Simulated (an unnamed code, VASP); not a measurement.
# Cross-check of GaP between VASP and the unnamed code

One calculation is typed for both programs; each brings its own data sets. How far apart do they land? The structure shown is the end of the unnamed-code relaxation below.

Method: plane waves, with VASP 6.6.1 beside it; PBE, in the unnamed code.

## Step 1: The structure

It takes space group I-4m2 (No. 119, tetragonal). The conventional cell has a = 3.943 Å, b = 3.943 Å, c = 5.286 Å, α = 90.00°, β = 90.00°, γ = 90.00°. P has 4 Ga at 2.37 Å nearest. Nearest to Ga lie 4 P at 2.37 Å. Farther neighbours are not listed.

Coordinates:

```cif
data_structure
_symmetry_space_group_name_H-M 'I-4m2'
_symmetry_Int_Tables_number 119
_cell_length_a 3.9433
_cell_length_b 3.9433
_cell_length_c 5.2863
_cell_angle_alpha 90.000
_cell_angle_beta 90.000
_cell_angle_gamma 90.000
_cell_volume 82.20
loop_
_atom_site_label
_atom_site_type_symbol
_atom_site_symmetry_multiplicity
_atom_site_Wyckoff_symbol
_atom_site_fract_x
_atom_site_fract_y
_atom_site_fract_z
_atom_site_occupancy
P1 P 2 d 0.50000 0.00000 0.25000 1
Ga1 Ga 2 a 0.00000 0.00000 0.00000 1
```

## Step 2: unnamed code: relaxation, PBE

The unnamed code runs on its PAW soft_1 files.

This run makes the geometry at which the two programs are then compared.

input.yaml reads:

```yaml
crystal:
  lattice:
    - [0.0, 2.779120848, 2.643129538]
    - [2.779120848, 0.0, 2.643129538]
    - [2.779120848, 2.779120848, 0.0]
  atoms:
    - { symbol: P, position: [0.75, 0.75, 0.75] }
    - { symbol: Ga, position: [0.0, 0.0, 0.0] }
  conventional_axes: [[-1, 1, 1], [1, -1, 1], [1, 1, -1]]
kpoints:
  mp_grid: { grid: [12, 12, 12] }
hamiltonian:
  xc: pbe
  pseudopotentials: { kind: paw, paw: { folder: soft_1 } }
scf:
  occupations: { method: fixed }
output:
  forces: true
  stress: true
  eigenvalues: true
relax:
  adjacent_minimum: "off"
  f_tol: 0.001
  max_steps: 60
  cell: { stress_tol: 0.01, fix: [c, angles] }
```

Command:

```bash
$ dft run input.yaml --threads 4 --pin off --max-ram 10240MiB --backend cpu --events-out ev --progress --plain --runs-dir out
```

Numbers of over 12 decimals in the logs are rounded to 6 here.

Output:

```text
Engine: dft, aarch64-unknown-linux-gnu
Pseudopotentials: kind: paw
Pseudopotential: P, paw, valence charge 5, recommended cutoff 420 eV (normal), soft_1/P.paw
Pseudopotential: Ga, paw, valence charge 13, recommended cutoff 420 eV (normal), soft_1/Ga.paw
Functional definition: PBE
  parameter kappa = 0.804
  parameter beta = 0.066725
  exchange = pbe_x(kappa = kappa, mu = beta*pi^2/3)
  correlation = pbe_c(beta = beta)
Crystal: 2 atoms, lattice volume = 40.828 Å³
Basis set: ecut = 420 eV, 821 PW (Γ), exchange–correlation on 54×54×54 points (8 copies of the dense FFT grid, shifted against one another)
Bands: 13, of which v1, the nominal top of the filled ones, is band 9 counted from 1 (8 counted from 0)
Symmetry: 8 space group operations
Space group: I-4m2 (ITA 119), of the structure as read, at distance tolerance 3.4e-5 Å
k-points: 163 of 1728 (time reversal used)
Non-local potential: P, projectors of the file, l = 0: 2, l = 1: 2, l = 2: 1
Non-local potential: Ga, projectors of the file, l = 0: 2, l = 1: 2, l = 2: 3, l = 3: 1
PAW form: soft (Blöchl's): semilocal exchange-correlation on the pseudo side does not see the compensation charge
PAW one-centre angular grid: P, 110 points (default); XC on 64 Gauss nodes
PAW one-centre angular grid: Ga, 590 points (default); XC on 64 Gauss nodes
Initial density: superposition of atomic densities (chi_scale 0.1, normalization cell, long waves kept (reshape's long-wave potential 0.00 eV rms))
Initial wavefunctions: pseudopotential atomic-orbital guess
Functional: x = pbe(κ = 0.804, μ = 0.219515), c = pbe(β = 0.066725)
SCF iter   1: F=—  HF=-4539.690862 eV  |F-HF|=—  |Δ(HF+E_count)|=         —  Δρ=4.60e-2  dr2=6.95e-1  ethr=3.10e-3  ⟨swp⟩=5.0  Hψ=11428  notcnv=0  defer=312
preconditioner: auto → none  [insulator: Δε(μ)=1.508 eV  Ē_g=15.296 eV  n_scr=14 (ndim 8)  ℏωp=24.7 eV  f_vac=0.000  ε∞_Penn≈3.6]
SCF iter   2: F=—  HF=-4539.552260 eV  |F-HF|=—  |Δ(HF+E_count)|=   1.39e-1  Δρ=2.15e-2  dr2=1.02e-1  ethr=3.10e-3  ⟨swp⟩=2.1  Hψ=3954  notcnv=0  defer=298
SCF iter   3: F=—  HF=-4539.548853 eV  |F-HF|=—  |Δ(HF+E_count)|=   3.41e-3  Δρ=5.65e-3  dr2=1.25e-2  ethr=5.65e-4  ⟨swp⟩=3.0  Hψ=3919  notcnv=0  defer=319
SCF iter   4: F=—  HF=-4539.545626 eV  |F-HF|=—  |Δ(HF+E_count)|=   3.23e-3  Δρ=2.18e-3  dr2=7.93e-4  ethr=6.94e-5  ⟨swp⟩=2.4  Hψ=3991  notcnv=0  defer=322
SCF iter   5: F=—  HF=-4539.545221 eV  |F-HF|=—  |Δ(HF+E_count)|=   4.04e-4  Δρ=4.51e-4  dr2=3.37e-5  ethr=4.40e-6  ⟨swp⟩=2.0  Hψ=3914  notcnv=0  defer=326
SCF iter   6: F=—  HF=-4539.545236 eV  |F-HF|=—  |Δ(HF+E_count)|=   1.44e-5  Δρ=4.05e-5  dr2=2.96e-7  ethr=1.87e-7  ⟨swp⟩=2.6  Hψ=3273  notcnv=0  defer=166
SCF iter   7: F=-4539.545236 eV  HF=-4539.545236 eV  |F-HF|=1.68e-8  |Δ(HF+E_count)|=   8.35e-8  Δρ=5.38e-6  dr2=9.01e-9  ethr=5.56e-10  ⟨swp⟩=8.0  Hψ=13921  notcnv=0
SCF 1 converged in 7 iterations: F = -4539.545236 eV  dr2 = 9.01e-9
  greatest PAW one-centre occupation: 0.994 electrons in one spin orbital (limit 2), on the Ga atom at site 1 (counted from 0), in its partial waves of l = 2
relax step   1: F+E_penalty+E_count = -4539.54523595 eV  Δ(F+E_penalty+E_count) = +0.000e0 eV  max|allowed force component| = 7.286e-17 eV/Å  Δτ_max = 0.0000 Å  P = +1.738 GPa  Ω = 40.828 Å³  fix = [c, alpha, beta, gamma]  reactions: c +3.961 GPa  (7 SCF iters, dr2 threshold 1.00e-7 eV, accepted)
[...]
relax step   2: F+E_penalty+E_count = -4539.54568414 eV  Δ(F+E_penalty+E_count) = -4.482e-4 eV  max|allowed force component| = 5.898e-17 eV/Å  Δτ_max = 0.0000 Å  P = +1.347 GPa  Ω = 41.017 Å³  energy of the carried Pulay correction = -3.199e-5 eV  fix = [c, alpha, beta, gamma]  reactions: c +3.661 GPa  (4 SCF iters, dr2 threshold 2.00e-7 eV, accepted)
[...]
relax step   3: F+E_penalty+E_count = -4539.54571965 eV  Δ(F+E_penalty+E_count) = -3.552e-5 eV  max|allowed force component| = 2.949e-17 eV/Å  Δτ_max = 0.0000 Å  P = +1.180 GPa  Ω = 41.100 Å³  energy of the carried Pulay correction = -4.586e-5 eV  fix = [c, alpha, beta, gamma]  reactions: c +3.534 GPa  (3 SCF iters, dr2 threshold 8.95e-8 eV, accepted)
[...]
relax step   4: F+E_penalty+E_count = -4539.54576347 eV  Δ(F+E_penalty+E_count) = -4.382e-5 eV  max|allowed force component| = 3.469e-17 eV/Å  Δτ_max = 0.0000 Å  P = +1.180 GPa  Ω = 41.100 Å³  fix = [c, alpha, beta, gamma]  reactions: c +3.534 GPa  stress off target by 3.00e-3 GPa on what of the cell is left free  SCF on the basis re-selected at this cell (its energy is not comparable with the rows above)  (6 SCF iters)
basis re-selected at this cell: Δ(F+E_penalty+E_count) = -4.382e-5 eV, ΔP = +0.000 GPa vs the last step (what re-selecting the basis moved, of the pressure what is left beyond the Pulay correction that the steps carried, after the strain that the cell walked since its last selection, with what the two solves' SCF thresholds leave and, on support functions, any second-order correction that the steps lacked; it is no m [...]
SCF converged after 6 iterations
Free energy (F): -4539.545763 eV
Harris-Foulkes:  -4539.545763 eV  (|F-HF|=0.00e0)
Internal energy: -4539.545763 eV  (E = F + TS)
E sigma→0 (E₀):  -4539.545763 eV
Fermi energy:    7.062788 eV
--- Per-component energies (eV) ---
  E_band       = -61.200237
  E_kinetic    = 180.329139
  E_local      = -1685.087230  (includes V_loc(G=0)·N_el)
  E_nonlocal   = -60.177488
  E_hartree    = 1018.134805
  E_xc         = -136.123334
  E_vxc        = -116.872243  (∫ρ·V_xc dr)
  E_paw        = -2550.207143  (= ΣΔE_a)
  E_vpaw       = -415.661849  (= ΣTr[D̂ρ^β])
  E_aug_tail   = -0.000197  (compensation charges beyond the density's cutoff)
  E_ewald      = -1306.414315
  E_smearing   = -0.000000  (= −TS)
  E_closure    = 0.000000  (closes the sum)
  Σ components = -4539.545763   (vs F -4539.545763, Δ=0.00e0)
--- Forces (eV/Å), atoms counted from 1 ---
  atom   1  P      0.00000000    -0.00000000    -0.00000000
  atom   2  Ga     0.00000000    -0.00000000    -0.00000000
  max |Σ_I F_I| component: 9.71e-17 eV/Å
--- Stress (GPa, compression-positive) ---
        0.002997      -0.000000      -0.000000
       -0.000000       0.002997      -0.000000
       -0.000000      -0.000000       3.534054
  P = ⅓ Tr σ = 1.1800 GPa (11.800 kbar)
--- Band table (eV; the first three rows and the last of 163) ---
  k-point 0: bands = [... 5 lower, -5.4905, 6.7905, 6.7905, 7.0628, 8.5660, 10.7147, 10.8305, 10.8305]
  k-point 1: bands = [... 5 lower, -5.4017, 5.9643, 6.6729, 6.8878, 9.0841, 10.8282, 10.9907, 11.0616]
  k-point 2: bands = [... 5 lower, -5.1412, 4.5063, 6.3937, 6.6509, 9.2156, 11.2654, 11.3276, 11.9066]
  k-point 162: bands = [... 5 lower, -2.4445, 0.4383, 4.0205, 4.0205, 8.3432, 8.3888, 17.3257, 17.3257]
--- Relaxed structure (3 steps of the walk, 3 accepted, 1 SCFs on fresh bases) ---
  F+E_penalty+E_count = -4539.54576347 eV   max|allowed force component| = 3.469e-17 eV/Å   (the final SCF, on the basis selected at the relaxed cell)
  cell:  # Å, volume = 41.0995 Å³
    - [0, 2.788331, 2.643129538]
    - [2.788331, 0, 2.643129538]
    - [2.788331, 2.788331, 0]
  atoms:
    - { symbol: P, position: [0.75, 0.75, 0.750000] }
    - { symbol: Ga, position: [0, 0, 0] }
```

Run time: 9.3 s. Hardware: 4 threads of Arm Neoverse V1, shared host; peak memory 0.43 GiB.

## Step 3: VASP: single point, PBE, pair 1

The same cell, functional and mesh now go to VASP, with its own data sets.

Lines of VASP's logs that name or quote its potential files are left out.

INCAR reads:

```
SYSTEM = GaP
PREC = Accurate
ENCUT = 500
EDIFF = 1E-06
NELM = 120
ISMEAR = 0
SIGMA = 0.01
LREAL = .FALSE.
ALGO = Normal
GGA = PE
NBANDS = 15
LORBIT = 11
LWAVE = .FALSE.
LCHARG = .FALSE.
ISIF = 2
LASPH = .TRUE.
GGA_COMPAT = .FALSE.
EFERMI = MIDGAP
KPAR = 2
```

POSCAR reads:

```
GaP
1.0
    0.0000000000      2.7883305475      2.6431295380
    2.7883305475      0.0000000000      2.6431295380
    2.7883305475      2.7883305475      0.0000000000
P Ga
1 1
Direct
    0.7500000000      0.7500000000      0.7500000000
    0.0000000000      0.0000000000      0.0000000000
```

KPOINTS reads:

```
Automatic mesh
0
Gamma
12 12 12
0 0 0
```

Potentials, in the order of the species: P and Ga_d (PBE family, release 64).

Command:

```bash
$ mpirun -np 2 vasp_std
```

Output:

```text
[banner, memory and clock lines left out]
running    2 mpi-ranks, on    1 nodes
 distrk:  each k-point on    1 cores,    2 groups
 distr:  one band on    1 cores,    1 groups

 POSCAR found type information on POSCAR P Ga
 POSCAR found :  2 types and       2 ions
 LDA part: xc-table for (Slater+PW92), standard interpolation
 POSCAR, INCAR and KPOINTS ok, starting setup
 FFT: planning ... GRIDC
 FFT: planning ... GRID_SOFT
 FFT: planning ... GRID
 WAVECAR not read
 entering main loop
       N       E                     dE             d eps       ncg     rms          rms(c)
DAV:   1     0.802071303215E+02    0.80207E+02   -0.89397E+03  5049   0.170E+03
DAV:   2    -0.318624630346E+01   -0.83393E+02   -0.79687E+02  5583   0.317E+02
DAV:   3    -0.927176631588E+01   -0.60855E+01   -0.60630E+01  6080   0.683E+01
DAV:   4    -0.937204226097E+01   -0.10028E+00   -0.10024E+00  6121   0.949E+00
DAV:   5    -0.937404680867E+01   -0.20045E-02   -0.20043E-02  6270   0.117E+00    0.417E+00
DAV:   6    -0.913376104273E+01    0.24029E+00   -0.40182E-01  7514   0.110E+01    0.275E+00
DAV:   7    -0.910794439427E+01    0.25817E-01   -0.96674E-02  6513   0.216E+00    0.111E+00
DAV:   8    -0.910820236927E+01   -0.25797E-03   -0.13494E-02  6089   0.148E+00    0.178E-01
DAV:   9    -0.910859234200E+01   -0.38997E-03   -0.13692E-03  6275   0.546E-01    0.850E-02
DAV:  10    -0.910865950947E+01   -0.67167E-04   -0.11162E-04  7719   0.112E-01    0.409E-02
DAV:  11    -0.910873020646E+01   -0.70697E-04   -0.99536E-05  5737   0.866E-02    0.517E-03
DAV:  12    -0.910872983328E+01    0.37318E-06   -0.30182E-06  6037   0.240E-02
   1 F= -.91087298E+01 E0= -.91087298E+01  d E =0.000000E+00
```

From OUTCAR (step 3):

```text
ion  position               nearest neighbor table
   1  0.750  0.750  0.750-   2 2.37   2 2.37   2 2.37   2 2.37
   2  0.000  0.000  0.000-   1 2.37   1 2.37   1 2.37   1 2.37

  LATTYP: Found a body centered tetragonal cell.
 ALAT       =     3.9432948767
 C/A-ratio  =     1.3405690524

 Subroutine GETGRP returns: Found  8 space group operations
 (whereof  8 operations were pure point group operations)

The static configuration has the point symmetry D_2d.

 Found    163 irreducible k-points:

   k-points           NKPTS =    163   k-points in BZ     NKDIM =    163   number of bands    NBANDS=     15

   dimension x,y,z NGX =    28 NGY =   28 NGZ =   30
   dimension x,y,z NGXF=    56 NGYF=   56 NGZF=   60

   ENCUT  =  500.0 eV  36.75 Ry    6.06 a.u.   7.00  7.00  7.19*2*pi/ulx,y,z

   NELECT =      18.0000    total number of electrons

 k-points in reciprocal lattice and weights: Automatic mesh
   0.00000000  0.00000000  0.00000000       0.001
   0.08333333  0.00000000  0.00000000       0.005
   0.16666667  0.00000000  0.00000000       0.005
   0.25000000  0.00000000  0.00000000       0.005
   0.33333333  0.00000000  0.00000000       0.005
   0.41666667  0.00000000  0.00000000       0.005
   0.50000000  0.00000000  0.00000000       0.002
   0.08333333  0.08333333  0.00000000       0.001
   0.16666667  0.08333333  0.00000000       0.005
[...]
-0.33333333  0.16666667  0.50000000       0.002
  -0.25000000  0.25000000  0.50000000       0.001

 average (electrostatic) potential at core
       1 -83.5489       2 -65.5250

 E-fermi :   5.2413

 k-point     1 :       0.0000    0.0000    0.0000
  band No.  band energies     occupation
    ...
      5      -9.9301      2.00000
      6      -7.8750      2.00000
      7       4.4068      2.00000
      8       4.4068      2.00000
      9       4.6780      2.00000
     10       6.1781      0.00000
     11       8.3330      0.00000
     12       8.4503      0.00000
     13       8.4503      0.00000
     14      13.2293      0.00000
    ...

 k-point     2 :       0.0833    0.0000    0.0000
  band No.  band energies     occupation
    ...
      5      -9.9299      2.00000
      6      -7.7862      2.00000
      7       3.5795      2.00000
      8       4.2892      2.00000
      9       4.5033      2.00000
     10       6.6969      0.00000
     11       8.4468      0.00000
     12       8.6108      0.00000
     13       8.6816      0.00000
     14      13.5061      0.00000
    ...

 k-point     3 :       0.1667    0.0000    0.0000
  band No.  band energies     occupation
    ...
      5      -9.9290      2.00000
      6      -7.5260      2.00000
      7       2.1212      2.00000
      8       4.0100      2.00000
      9       4.2667      2.00000
     10       6.8292      0.00000
     11       8.8848      0.00000
     12       8.9484      0.00000
     13       9.5267      0.00000
     14      13.1781      0.00000
    ...

  Total       -0.0245202     -0.0245202      0.8833566      0.0000000      0.0000000     -0.0000000
  in kB       -0.9558675     -0.9558675     34.4357623      0.0000000      0.0000000     -0.0000000
  external PRESSURE =      10.8413424 kB  Pullay stress =       0.0000000 kB

  energy-cutoff  :      500.00
  volume of cell :       41.10
      direct lattice vectors                 reciprocal lattice vectors
     0.000000000  2.788330548  2.643129538    -0.179318769  0.179318769  0.189169692
     2.788330548  0.000000000  2.643129538     0.179318769 -0.179318769  0.189169692
     2.788330548  2.788330548  0.000000000     0.179318769  0.179318769 -0.189169692

 POSITION                                       TOTAL-FORCE (eV/Angst)
 -----------------------------------------------------------------------------------
      4.18250      4.18250      3.96469        -0.000000     -0.000000     -0.000000
      0.00000      0.00000      0.00000         0.000000      0.000000      0.000000
 -----------------------------------------------------------------------------------
    total drift:                               -0.000003     -0.000003     -0.000010

  FREE ENERGIE OF THE ION-ELECTRON SYSTEM (eV)
  ---------------------------------------------------
  free  energy   TOTEN  =        -9.1087298333 eV

  energy  without entropy=       -9.1087298333  energy(sigma->0) =       -9.10872983

 total charge
# of ion       s       p       d       tot
------------------------------------------
    1        1.022   1.514   0.000   2.536
    2        0.861   0.829  10.009  11.699
--------------------------------------------------
tot          1.883   2.343  10.009  14.235

[... 3 further parts left out ...]
```

The run ends at a pressure of 1.08 GPa.

## Step 4: Side by side

Known differences besides the potentials themselves: fixed occupations in the unnamed code, narrow Gaussian smearing in VASP; the cutoff is 420 eV in the unnamed code and 500 eV in VASP; the unnamed code's pressure holds a Pulay correction, VASP's none. Total energies have different zeros and are not compared.

The two programs side by side:

```csv
quantity,unnamed code,VASP,difference
pressure (GPa),1.18,1.08,+0.10
gap on the k mesh (eV),1.128,1.127,+0.001
```

A gap on the mesh is an upper bound, since the band edges may lie between its points.

## Step 5: unnamed code: relaxation, PBE

This run makes the geometry at which the two programs are then compared. The cell compared in this pair holds 41.58 Å³, against 41.10 Å³ for the pair before.

The structure compared here is the end of the unnamed-code relaxation.

input.yaml: that of step 2 with these lines changed.

```diff
@@ -2,5 +2,5 @@
   lattice:
-    - [0.0, 2.779120848, 2.643129538]
-    - [2.779120848, 0.0, 2.643129538]
-    - [2.779120848, 2.779120848, 0.0]
+    - [0.0, 2.7532599356, 2.7257273362]
+    - [2.7532599356, 0.0, 2.7257273362]
+    - [2.7532599356, 2.7532599356, 0.0]
   atoms:
```

Command:

```bash
$ dft run input.yaml --threads 4 --pin off --max-ram 10240MiB --backend cpu --events-out ev --progress --plain --runs-dir out
```

Output:

```text
[...]
Crystal: 2 atoms, lattice volume = 41.324 Å³
Basis set: ecut = 420 eV, 853 PW (Γ), exchange–correlation on 54×54×54 points (8 copies of the dense FFT grid, shifted against one another)
Bands: 13, of which v1, the nominal top of the filled ones, is band 9 counted from 1 (8 counted from 0)
Symmetry: 8 space group operations
[...]
k-points: 163 of 1728 (time reversal used)
[...]
k-point 162: bands = [... 5 lower, -2.6738, 0.1680, 4.0905, 4.0905, 8.3924, 8.5057, 17.1211, 17.1211]
--- Relaxed structure (3 steps of the walk, 3 accepted, 1 SCFs on fresh bases) ---
[...]
cell:  # Å, volume = 41.5757 Å³
    - [0, 2.761616, 2.7257273362]
    - [2.761616, 0, 2.7257273362]
    - [2.761616, 2.761616, 0]
  atoms:
    - { symbol: P, position: [0.75, 0.75, 0.75] }
    - { symbol: Ga, position: [0.0, 0.0, 0.0] }
[key lines of the parts left out:]
SCF converged after 7 iterations
Free energy (F): -4539.563713 eV
Fermi energy:    6.786201 eV
P = ⅓ Tr σ = 0.3124 GPa (3.124 kbar)
```

Wall time 9.5 s (4 threads of Arm Neoverse V1, shared host); peak memory 0.43 GiB.

Between step 4 and this run (cell volume +1.2 %) the value for the gap on the k-mesh moves from 1.13 to 1.52.

## Step 6: VASP: single point, PBE, pair 2

The same cell, functional and mesh now go to VASP, with its own data sets.

INCAR is that of step 3.

POSCAR reads:

```
GaP
1.0
    0.0000000000      2.7616162480      2.7257273362
    2.7616162480      0.0000000000      2.7257273362
    2.7616162480      2.7616162480      0.0000000000
P Ga
1 1
Direct
    0.7500000000      0.7500000000      0.7500000000
    0.0000000000      0.0000000000      0.0000000000
```

KPOINTS is that of step 3.

Command:

```bash
$ mpirun -np 2 vasp_std
```

Output:

```text
[... set-up lines as in an earlier step ...]
 entering main loop
       N       E                     dE             d eps       ncg     rms          rms(c)
DAV:   1     0.803271793886E+02    0.80327E+02   -0.88996E+03  4994   0.166E+03
DAV:   2    -0.306940902607E+01   -0.83397E+02   -0.79733E+02  5492   0.314E+02
DAV:   3    -0.928075521878E+01   -0.62113E+01   -0.61876E+01  6143   0.682E+01
DAV:   4    -0.938548435894E+01   -0.10473E+00   -0.10469E+00  5993   0.972E+00
[...]
DAV:  10    -0.912657398588E+01   -0.70134E-04   -0.11409E-04  7557   0.111E-01    0.425E-02
DAV:  11    -0.912664736386E+01   -0.73378E-04   -0.10441E-04  5674   0.894E-02    0.542E-03
DAV:  12    -0.912664694363E+01    0.42022E-06   -0.32060E-06  6107   0.247E-02
   1 F= -.91266469E+01 E0= -.91266469E+01  d E =0.000000E+00
```

(Part 1 of 2 ends here.)

[Lines on the potential files, build, host, timing and source positions are cut from VASP's logs without a mark.]

[Logs are printed without paths, hosts, clocks, repeated set-up lines and the standing remarks that a program may print on its own settings, such as how far it seeks lower states.]

[Hosts, paths, dates, database ids (printed as entryN), source tags and the programs' standing remarks are cut or masked in the printed files.]

[VASP runs that did not converge can be left out without a line of their own.]
